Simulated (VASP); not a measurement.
**ZnSe: single point with LDA**

**Experimental background.**

“Alloy Disordering Effects on the Thermal Conductivity and Energy Gap Temperature Dependence of Cd1−xZnxSe Ternary Crystals Grown by the Bridgman Method”, 2023, pmc:10253836 reports, for a bulk crystal of ZnSe at 300 K: band gap 2.695 ± 0.003 eV (an exciton energy, a little under the gap).

Crystal: ZnSe.

```xyz
2
Lattice="0.0000 2.7839 2.7839 2.7839 0.0000 2.7839 2.7839 2.7839 0.0000" Properties=species:S:1:pos:R:3 pbc="T T T"
Zn    0.0000    0.0000    0.0000
Se    1.3919    1.3919    1.3919
```

* Program: VASP 6.6.1
* Task: single point
* Functional: LDA
* Potentials or basis: VASP PAW LDA potentials, release 64 (Zn, Se)
* Cutoff: 520 eV
* k mesh: 8 × 8 × 8
* Occupations: fermi-dirac, width 0.02 eV
* Spin: no spin polarisation
* Dipole correction: no
* Further INCAR settings: ALGO = Normal; EDIFF = 1e-06; NBANDS = 16

- Pressure: 0.4 GPa
- Band gap on the k mesh: 1.29 eV

Levels at points of the mesh, in eV from the valence-band top:
```tsv
k point	band 6	band 7	band 8	band 9	band 10	band 11	band 12	band 13
(0.00, 0.00, 0.00)	-6.48	0.00	0.00	0.00	1.29	5.68	5.68	5.68
(0.50, 0.00, 0.00)	-6.30	-5.64	-0.96	-0.96	2.47	6.27	6.27	8.49
(0.50, 0.50, 0.00)	-6.28	-5.07	-2.40	-2.40	2.69	3.31	10.93	11.46
```

Wall time 13 s on 1 thread of AMD EPYC 7R13 Processor (Zen 3), on a shared host, peak memory 0.12 GiB.

Measured gap of ZnSe: 2.695 eV (an exciton energy, a little under the gap; 300 K; “Alloy Disordering Effects on the Thermal Conductivity and Energy Gap Temperature Dependence of Cd1−xZnxSe Ternary Crystals Grown by the Bridgman Method”, 2023, pmc:10253836). This calculation gives 1.29 eV (-1.41 eV). So large a miss can be the level of theory's own, or it may mean another phase, state or a wrong row. Spin-orbit coupling on Se is left out. The value is that of LDA, without temperature or zero-point motion. Semilocal functionals fall short of measured gaps as a rule.
